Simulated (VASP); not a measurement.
# Settings for WS₂: electron localisation function

WS₂, R3m (no. 160), 3 atoms in the cell. PBEsol, electron localisation function; PAW potentials W_sv, S (PBE set). VASP 6.6.1.

Wanted: ELF midway between neighbours within 0.01; largest ELF farther than 0.7 Å from a nucleus within 0.02.

ELF midway between neighbours: taken midway between the nearest atoms of each pair of elements, bonded or not: W-S (2.39 Å), S-S (3.13 Å), W-W (3.16 Å). Largest ELF farther than 0.7 Å from a nucleus: the largest value farther than 0.7 Å from every nucleus, which can lie in a semicore shell.

POSCAR:
```
WS2
1.0
    1.5790000000      0.9116360751      6.1633333333
   -1.5790000000      0.9116360751      6.1633333333
    0.0000000000     -1.8232721501      6.1633333333
W S
1 2
Direct
    0.0000000000      0.0000000000      0.0000000000
    0.5810000000      0.5810000000      0.5810000000
    0.7503000000      0.7503000000      0.7503000000
```

The series start from Cutoff ENCUT (eV): 500; k mesh: 7 × 7 × 7; PREC: Accurate; SCF threshold EDIFF (eV): 1e-6; LREAL: no. Each series keeps the choices made before it, and each single choice may use up half of a tolerance.

## Cutoff ENCUT (eV)

| Cutoff ENCUT (eV) | ELF midway between neighbours, largest deviation | Largest ELF farther than 0.7 Å from a nucleus | SCF iterations | Time (s) |
|---|---|---|---|---|
| 250 | 0.007 | 0.949 | 14 | 9.0 |
| 300 | 0.009 | 0.949 | 14 | 9.0 |
| 350 | 0.022 | 0.948 | 14 | 14 |
| 400 | 0.006 | 0.949 | 14 | 17 |
| 500 | 0.006 | 0.948 | 14 | 35 |
| 600 | 0.002 | 0.949 | 14 | 40 |
| 750 (reference) | 0.000 | 0.949 | 14 | 44 |

Chosen: 600, the loosest value from which every tighter one stays within half of the tolerance.

## k mesh

| k mesh | ELF midway between neighbours, largest deviation | Largest ELF farther than 0.7 Å from a nucleus | SCF iterations | Time (s) |
|---|---|---|---|---|
| 3 × 3 × 3 | 0.021 | 0.948 | 14 | 8.3 |
| 4 × 4 × 4 | 0.005 | 0.949 | 14 | 13 |
| 6 × 6 × 6 | 0.001 | 0.949 | 14 | 26 |
| 7 × 7 × 7 | 0.000 | 0.949 | 14 | 40 |
| 9 × 9 × 9 | 0.000 | 0.949 | 14 | 64 |
| 11 × 11 × 11 | 0.000 | 0.949 | 14 | 132 |
| 14 × 14 × 14 (reference) | 0.000 | 0.949 | 14 | 194 |

Chosen: 4 × 4 × 4.

## PREC

| PREC | ELF midway between neighbours, largest deviation | Largest ELF farther than 0.7 Å from a nucleus | SCF iterations | Time (s) |
|---|---|---|---|---|
| Normal | 0.024 | 0.948 | 14 | 5.8 |
| Accurate (reference) | 0.000 | 0.949 | 14 | 13 |

Chosen: Accurate; the one before it in the list is off by more than half of the tolerance.

## SCF threshold EDIFF (eV)

| SCF threshold EDIFF (eV) | ELF midway between neighbours, largest deviation | Largest ELF farther than 0.7 Å from a nucleus | SCF iterations | Time (s) |
|---|---|---|---|---|
| 0.001 | 0.000 | 0.949 | 10 | 8.9 |
| 0.0001 | 0.000 | 0.949 | 11 | 10 |
| 1e-5 | 0.000 | 0.949 | 12 | 13 |
| 1e-6 | 0.000 | 0.949 | 14 | 13 |
| 1e-7 (reference) | 0.000 | 0.949 | 15 | 13 |

Chosen: 0.001.

## LREAL

| LREAL | ELF midway between neighbours, largest deviation | Largest ELF farther than 0.7 Å from a nucleus | SCF iterations | Time (s) |
|---|---|---|---|---|
| no | 0.000 | 0.949 | 10 | 8.9 |
| Auto | 0.000 | 0.949 | 10 | 15 |

Chosen: no; no other choice that stays within half of the tolerance saves 30 % of the time.

## All choices together

| Input | ELF midway between neighbours, largest deviation | Largest ELF farther than 0.7 Å from a nucleus | Time (s) |
|---|---|---|---|
| program defaults, k points 0.5 per Å apart (naive) | 0.048 | 0.959 | 4.3 |
| chosen settings | 0.005 | 0.949 | 8.9 |
| reference settings throughout | 0.000 | 0.949 | 224 |

The tolerance is met.

Values of the reference run: ELF midway between neighbours: 0.5104, 0.1802, 0.3384.

## The input

INCAR:
```
PREC = Accurate
ENCUT = 600
EDIFF = 0.001
ISMEAR = 0
SIGMA = 0.02
LASPH = True
LREAL = False
ALGO = Normal
NELM = 120
LWAVE = False
LCHARG = False
NBANDS = 20
GGA = PS
LMAXMIX = 4
LELF = True
NPAR = 1
```

KPOINTS:
```
Automatic mesh
0
Gamma
  4 4 4
  0 0 0
```

Commands:
```
cat potpaw_PBE.64/W_sv/POTCAR potpaw_PBE.64/S/POTCAR > POTCAR
mpirun -np 4 vasp_std > vasp.out
```

The chosen input took VASP 6.6.1 8.9 s on 4 cores (Intel Xeon Platinum 8488C (Sapphire Rapids)), a shared host.

## An input that fails: ELF asked in a non-collinear run

It ends without the result that was asked for.

Changes against the starting input:
```
- NBANDS = 20
+ LNONCOLLINEAR = True
+ MAGMOM = 9*0
- vasp_std
+ vasp_ncl
```
